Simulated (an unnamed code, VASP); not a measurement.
## LaC2 (I4/mmm): VASP beside the unnamed code

Aim: how closely do two programs agree when they are given the same cell, functional and k mesh? The cell is taken from a series of runs on this material, whose earlier steps may have relaxed, scaled, displaced or heated it; both programs get it as it stands.

Method: plane waves, with VASP 6.6.1 beside it; HSE06, in the unnamed code.

## 1. The starting structure

It takes space group I4/mmm (No. 139, tetragonal). Conventional cell: a = 3.892 Å, b = 3.892 Å, c = 6.529 Å, α = 90.00°, β = 90.00°, γ = 90.00°. Nearest to La lie 10 C at 2.62 to 2.83 Å. Nearest to C lie 1 C at 1.29 Å and 5 La at 2.62 to 2.83 Å. Farther neighbours are not listed.

As a file:

```cif
data_structure
_symmetry_space_group_name_H-M 'P 1'
_symmetry_Int_Tables_number 1
_cell_length_a 4.2696
_cell_length_b 4.2696
_cell_length_c 4.2696
_cell_angle_alpha 125.771
_cell_angle_beta 125.771
_cell_angle_gamma 80.265
_cell_volume 49.45
loop_
_atom_site_label
_atom_site_type_symbol
_atom_site_fract_x
_atom_site_fract_y
_atom_site_fract_z
_atom_site_occupancy
La1 La 0.00000 0.00000 0.00000 1
C2 C 0.40092 0.40092 0.00000 1
C3 C 0.59908 0.59908 0.00000 1
```

## 2. The unnamed code: single point, HSE06

The unnamed code runs on its PAW soft_1 files.

A single point takes one fixed geometry, so differences don't come from the geometry; what else differs is listed under the comparison.

input.yaml reads:

```yaml
crystal:
  lattice:
    - [-1.9459569395, 1.9459569395, 3.2643639422]
    - [1.9459569395, -1.9459569395, 3.2643639422]
    - [1.9459569395, 1.9459569395, -3.2643639422]
  atoms:
    - { symbol: La, position: [0.0, 0.0, 0.0] }
    - { symbol: C, position: [0.400920969, 0.400920969, 0.0] }
    - { symbol: C, position: [0.599079031, 0.599079031, 0.0] }
basis:
  ecutwfc: 420
  xc_grid: 2
hamiltonian:
  xc: hse06
  pseudopotentials: { kind: paw, paw: { folder: soft_1 } }
kpoints:
  mp_grid: { grid: [8, 8, 8] }
scf:
  occupations: { method: fermi_dirac, width: 0.05 }
  max_iter: 150
output:
  forces: true
  stress: true
checkpoint:
  write: "../hse06.run"
  compress: false
  write_wavefunctions: false
  write_every: 100000
```

The run is started by

```bash
$ dft run input.yaml --threads 4 --pin off --max-ram 15073MiB --backend cpu --events-out ev --progress --plain --runs-dir out
```

Numbers of over 12 decimals in the logs are rounded to 6 here.

The log of the run:

```text
Warning: output.stress: scf.convergence.dr2_threshold = 1e-7 eV (the SCF's general default) is looser than the 3e-10 eV advised for a printed stress (1e-10 eV for each atom of the cell: 3). What an SCF threshold leaves in a stress goes as its square root, and in the free energy as the threshold itself, and one threshold admits the most on a small cell: [figures from the program's tests cut] Set scf.convergence.dr2_threshold to 3e-10 eV or tighter. The threshold is an SCF's pass mark: one that does not reach it within its budget of iterations ends unconverged, or closes short of it on a stop that the run arms, and scf.convergence.dr2_threshold's page says what that costs each kind of run
Warning: output.stress: scf.exx.energy_threshold = 1e-6 eV is looser than the 3e-8 eV advised for a stress under a hybrid functional (1e-8 eV for each atom of the cell: 3). Every SCF of the exchange loop can meet its threshold on dr2 while the loop round them stops early: no threshold on dr2 bounds what that leaves in the stress. Set scf.exx.energy_threshold to 3e-8 eV or tighter. The threshold is the loop's pass mark: a loop that does not reach it within its budget of cycles ends unconverged, and scf.exx.energy_threshold's page has the law
Engine: dft, aarch64-unknown-linux-gnu
Pseudopotentials: kind: paw
Pseudopotential: La, paw, valence charge 11, recommended cutoff 420 eV (normal), soft_1/La.paw
Pseudopotential: C, paw, valence charge 4, recommended cutoff 420 eV (normal), soft_1/C.paw
Functional definition: HSE06
  parameter a = 0.25
  parameter omega = 0.11/bohr
  exchange = pbe_x - a*pbe_x_sr(omega) + a*exact_x_sr(omega)
  correlation = pbe_c
Crystal: 3 atoms, lattice volume = 49.445 Å³
Basis set: ecut = 420 eV, 967 PW (Γ), exchange–correlation on 60×60×60 points (8 copies of the dense FFT grid, shifted against one another)
Bands: 14, of which v1, the nominal top of the filled ones, is band 10 counted from 1 (9 counted from 0)
Symmetry: 16 space group operations
Space group: I4/mmm (ITA 139), of the structure as read, at distance tolerance 3.7e-5 Å
k-points: 59 of 512
Non-local potential: La, projectors of the file, l = 0: 3, l = 1: 2, l = 2: 2, l = 3: 3
Non-local potential: C, projectors of the file, l = 0: 2, l = 1: 2, l = 2: 1
PAW form: soft (Blöchl's): semilocal exchange-correlation on the pseudo side does not see the compensation charge
PAW frozen core: La, regenerated for the run's functional, and the local potential with it (the file was generated under x = pbe(κ = 0.804, μ = 0.219515), c = pbe(β = 0.066725))
PAW frozen core: C, regenerated for the run's functional, and the local potential with it (the file was generated under x = pbe(κ = 0.804, μ = 0.219515), c = pbe(β = 0.066725))
PAW one-centre angular grid: La, 590 points (default); XC on 64 Gauss nodes
PAW one-centre angular grid: C, 110 points (default); XC on 64 Gauss nodes
Initial density: superposition of atomic densities (chi_scale 0.1, normalization cell, long waves kept (reshape's long-wave potential 0.00 eV rms))
Initial wavefunctions: pseudopotential atomic-orbital guess
Functional: x = pbe(κ = 0.804, μ = 0.219515), c = pbe(β = 0.066725), warm-up for x = pbe(κ = 0.804, μ = 0.219515) + 0.25 (exact − pbe) at short range (hse, ω = 0.207870 Å⁻¹), c = pbe(β = 0.066725); HSE06 as pw.x's `hse` composes it (authors' and Libxc's form: `xc: wpbeh`)
SCF iter   1: F=—  HF=-6753.396989 eV  |F-HF|=—  |Δ(HF+E_count)|=         —  Δρ=7.09e-2  dr2=2.66e0  ethr=1.00e-1  ⟨swp⟩=3.0  Hψ=2702  notcnv=0
preconditioner: auto → Kerker (q_TF=auto, 2.326 Å⁻¹)  [metal: Δε(μ)=0.039 eV  Ē_g=11.927 eV  σ=0.050 eV  W_gap=0.19  n_scr=14 (ndim 8)  ℏωp=21.8 eV  f_vac=0.000  D(μ)=0.78/eV (n_scr^D=0)]
SCF iter   2: F=—  HF=-6752.783569 eV  |F-HF|=—  |Δ(HF+E_count)|=   6.13e-1  Δρ=3.91e-2  dr2=7.87e-1  ethr=1.40e-2  ⟨swp⟩=3.0  Hψ=1774  notcnv=0
SCF iter   3: F=—  HF=-6752.699175 eV  |F-HF|=—  |Δ(HF+E_count)|=   8.44e-2  Δρ=1.50e-2  dr2=1.58e-1  ethr=4.14e-3  ⟨swp⟩=5.3  Hψ=2501  notcnv=0  defer=2
iter 4 solved again at ethr=5.07e-5 eV; its pass at ethr=8.30e-4 eV (dr2=9.62e-3 eV) is discarded
SCF iter   4: F=—  HF=-6752.665689 eV  |F-HF|=—  |Δ(HF+E_count)|=   3.35e-2  Δρ=3.78e-3  dr2=9.67e-3  ethr=5.07e-5  ⟨swp⟩=5.0  Hψ=4921  notcnv=0  defer=76
SCF iter   5: F=—  HF=-6752.665486 eV  |F-HF|=—  |Δ(HF+E_count)|=   2.03e-4  Δρ=1.96e-3  dr2=3.11e-3  ethr=5.07e-5  ⟨swp⟩=3.7  Hψ=1829  notcnv=0  defer=57
SCF iter   6: F=—  HF=-6752.665318 eV  |F-HF|=—  |Δ(HF+E_count)|=   1.68e-4  Δρ=3.93e-4  dr2=1.15e-4  ethr=1.64e-5  ⟨swp⟩=4.9  Hψ=2263  notcnv=0  defer=60
[...]
SCF iter  12: F=-6752.665397 eV  HF=-6752.665397 eV  |F-HF|=4.74e-10  |Δ(HF+E_count)|=  4.64e-10  Δρ=7.46e-7  dr2=5.26e-10  ethr=8.97e-12  ⟨swp⟩=2.9  Hψ=1485  notcnv=0  defer=8
SCF 1 converged in 12 iterations: F = -6752.665397 eV  dr2 = 5.26e-10
  greatest PAW one-centre occupation: 0.971 electrons in one spin orbital (limit 2), on the La atom at site 0 (counted from 0), in its partial waves of l = 0
Initial density: handed on by an earlier stage of this run
Initial wavefunctions: those handed on with the density
[...]
greatest PAW one-centre occupation: 0.977 electrons in one spin orbital (limit 2), on the La atom at site 0 (counted from 0), in its partial waves of l = 0
hybrid outer 1: dexx = +1.249e-2 eV, tail = 4.48e-5 eV
Exchange kernel: α = 0.2500, screened, ω = 0.2079 Å⁻¹, Wigner–Seitz truncation, v(0) = 1046.9313 eV·Å³, q-mesh 8×8×8, nearest image of the exchange supercell L = 31.14 Å, pair-density grid 18×18×18, without the augmentation charges, whose exchange is taken in its separable form by FFT convolution over the k-point mesh (sized by the pseudopotential files, 24×24×24 at the most), smooth part of the exact exchange by density-matrix convolution
Frozen-core exchange: fock
SCF iter   1: F=—  HF=-6757.229936 eV  |F-HF|=—  |Δ(HF+E_count)|=         —  Δρ=7.64e-5  dr2=4.65e-6  ethr=1.18e-6  ⟨swp⟩=9.6  Hψ=2979  notcnv=0
preconditioner: auto → Kerker (q_TF=auto, 2.326 Å⁻¹)  [metal: Δε(μ)=0.107 eV  Ē_g=14.068 eV  σ=0.050 eV  W_gap=0.44  n_scr=14 (ndim 8)  ℏωp=21.8 eV  f_vac=0.000  D(μ)=0.54/eV (n_scr^D=0)]
SCF iter   2: F=—  HF=-6757.229936 eV  |F-HF|=—  |Δ(HF+E_count)|=   4.29e-7  Δρ=4.24e-5  dr2=8.82e-7  ethr=2.11e-8  ⟨swp⟩=4.6  Hψ=2021  notcnv=0
SCF iter   3: F=—  HF=-6757.229937 eV  |F-HF|=—  |Δ(HF+E_count)|=   9.27e-7  Δρ=1.78e-5  dr2=2.61e-7  ethr=3.70e-9  ⟨swp⟩=6.2  Hψ=2885  notcnv=0  defer=61
SCF iter   4: F=—  HF=-6757.229937 eV  |F-HF|=—  |Δ(HF+E_count)|=   6.53e-8  Δρ=6.24e-6  dr2=2.98e-8  ethr=1.24e-9  ⟨swp⟩=5.1  Hψ=2335  notcnv=0  defer=30
SCF iter   5: F=—  HF=-6757.229937 eV  |F-HF|=—  |Δ(HF+E_count)|=   2.33e-8  Δρ=2.09e-6  dr2=2.53e-9  ethr=1.46e-10  ⟨swp⟩=6.3  Hψ=2946  notcnv=0  defer=94
SCF iter   6: F=—  HF=-6757.229937 eV  |F-HF|=—  |Δ(HF+E_count)|=  2.36e-10  Δρ=9.42e-7  dr2=8.91e-10  ethr=1.20e-11  ⟨swp⟩=4.2  Hψ=1996  notcnv=0  defer=113
SCF iter   7: F=—  HF=-6757.229937 eV  |F-HF|=—  |Δ(HF+E_count)|=  1.00e-10  Δρ=1.26e-7  dr2=2.81e-10  ethr=3.34e-12  ⟨swp⟩=4.7  Hψ=2151  notcnv=0  defer=67
SCF iter   8: F=-6757.229937 eV  HF=-6757.229937 eV  |F-HF|=5.28e-10  |Δ(HF+E_count)|=   2.48e-9  Δρ=8.52e-7  dr2=6.34e-10  ethr=1.00e-12  ⟨swp⟩=5.3  Hψ=2751  notcnv=0
SCF 3 converged in 8 iterations: F = -6757.229937 eV  dr2 = 6.34e-10
  Residual-converged pass: ⟨swp⟩=3.2  Hψ=1845  notcnv=0  max |occ|·‖R‖ = 2.7e-7 eV (tolerance 2.7e-7 eV)  dr2=6.36e-10  dr2_onsite=1.15e-11  max |Δocc| = 4.3e-13
hybrid outer 2: dexx = +1.203e-6 eV, tail = 1.46e-8 eV, Δε = 4.25e-3 eV (about 1.01e-4 eV left of the loop's levels), ΔF = 9.78e-3 eV/Å (tail 2.08e-3)
Exchange kernel: α = 0.2500, screened, ω = 0.2079 Å⁻¹, Wigner–Seitz truncation, v(0) = 1046.9313 eV·Å³, q-mesh 8×8×8, nearest image of the exchange supercell L = 31.14 Å, pair-density grid 18×18×18, without the augmentation charges, whose exchange is taken in its separable form by FFT convolution over the k-point mesh (sized by the pseudopotential files, 24×24×24 at the most), smooth part of the exact exchange by density-matrix convolution
Frozen-core exchange: fock
SCF iter   1: F=—  HF=-6757.229937 eV  |F-HF|=—  |Δ(HF+E_count)|=         —  Δρ=1.22e-6  dr2=1.54e-9  ethr=3.85e-10  ⟨swp⟩=16.2  Hψ=3755  notcnv=16
preconditioner: auto → Kerker (q_TF=auto, 2.326 Å⁻¹)  [metal: Δε(μ)=0.108 eV  Ē_g=14.062 eV  σ=0.050 eV  W_gap=0.44  n_scr=14 (ndim 8)  ℏωp=21.8 eV  f_vac=0.000  D(μ)=0.54/eV (n_scr^D=0)]
SCF iter   2: F=-6757.229937 eV  HF=-6757.229937 eV  |F-HF|=6.37e-11  |Δ(HF+E_count)|=  1.62e-10  Δρ=4.77e-7  dr2=1.32e-10  ethr=6.08e-12  ⟨swp⟩=4.5  Hψ=1998  notcnv=0  defer=1
SCF 4 converged in 2 iterations: F = -6757.229937 eV  dr2 = 1.32e-10
  Residual-converged pass: ⟨swp⟩=3.9  Hψ=2387  notcnv=0  max |occ|·‖R‖ = 2.7e-7 eV (tolerance 2.7e-7 eV)  dr2=1.14e-10  dr2_onsite=3.19e-12  max |Δocc| = 1.1e-11
hybrid outer 3: dexx = +2.073e-10 eV, tail = 2.77e-10 eV, Δε = 4.45e-5 eV (about 9.94e-6 eV left of the loop's levels), ΔF = 1.50e-4 eV/Å (tail 1.12e-4)
hybrid SCF converged: 3 outer / 18 inner (+12 warm-up), last move |dexx| = 2.07e-10 eV, tail = 2.77e-10 eV
Stability not checked: this state was not tested for a lower state beside it, because the functional holds exact exchange (a hybrid, or Hartree-Fock), whose exchange loop this test does not read (fock_operator; see scf.lower_state_search)
Free energy (F): -6757.229937 eV
Frozen-core exchange: fock
Harris-Foulkes:  -6757.229937 eV  (|F-HF|=6.37e-11)
Internal energy: -6757.225104 eV  (E = F + TS)
E sigma→0 (E₀):  -6757.227520 eV
Entropy (-TS):   -0.004832 eV (-1.611 meV/atom)
Fermi energy:    10.970938 eV
--- Per-component energies (eV) ---
  E_band       = -48.191611
  E_kinetic    = 354.905802
  E_local      = -464.958118  (includes V_loc(G=0)·N_el)
  E_nonlocal   = 133.967487
  E_hartree    = 150.276403
  E_xc         = -191.494211
  E_vxc        = -209.038228  (∫ρ·V_xc dr)
  E_exx        = -39.160287  (= α·E_x^exact, valence–valence)
  E_paw        = -5625.659837  (= ΣΔE_a)
  E_vpaw       = -85.300767  (= ΣTr[D̂ρ^β])
  E_aug_tail   = 0.000033  (compensation charges beyond the density's cutoff)
  E_ewald      = -1074.898940
  E_core_change = -0.203434  (= ΣΔE_core)
  E_smearing   = -0.004832  (= −TS)
  E_closure    = -0.000001  (closes the sum)
  Σ components = -6757.229937   (vs F -6757.229937, Δ=-9.09e-13)
--- Forces (eV/Å), atoms counted from 1 ---
  atom   1  La     0.00000000    -0.00000000    -0.00000000
  atom   2  C      0.00000000    -0.00000000     0.80825194
  atom   3  C     -0.00000000    -0.00000000    -0.80825194
  max |Σ_I F_I| component: 1.11e-16 eV/Å
--- Stress (GPa, compression-positive) ---
        3.101351      -0.000000       0.000000
       -0.000000       3.101351       0.000000
        0.000000       0.000000      -1.080509
  P = ⅓ Tr σ = 1.7074 GPa (17.074 kbar)
--- Band table (eV; the first three rows and the last of 59) ---
  k-point 0: bands = [... 6 lower, 4.7426, 6.9832, 6.9832, 10.7907, 10.7907, 11.6775, 13.9910]
  k-point 1: bands = [... 6 lower, 4.8174, 6.1655, 6.9078, 10.1947, 11.5771, 12.3835, 14.3846]
  k-point 2: bands = [... 6 lower, 4.9428, 5.7479, 6.8867, 9.1732, 13.3707, 13.9555, 14.7456]
  k-point 58: bands = [... 6 lower, 6.7461, 6.7461, 7.1507, 10.2118, 15.1560, 15.2959, 15.2959]
  guard bands above this table: 1 of the run's 14 bands, where the rule asks 2: the bands that hold charge and the lowest empty level above them stay in the table. The solve was not asked for them (output.publish_guard_bands: true or output.eigenvalues: true publishes all)
```

Wall time 56 s (4 threads of Arm Neoverse V1, shared host); peak memory 3.3 GiB.

The run ends at a pressure of 1.71 GPa, with forces up to 0.81 eV/Å.

(Continued in part 2 of 2.)

[Lines on the potential files, build, host, timing and source positions are cut from VASP's logs without a mark.]

[Logs are printed without paths, hosts, clocks, repeated set-up lines and the standing remarks that a program may print on its own settings, such as how far it seeks lower states.]

[Hosts, paths, dates, database ids (printed as entryN), source tags and the programs' standing remarks are cut or masked in the printed files.]

[VASP runs that did not converge can be left out without a line of their own.]
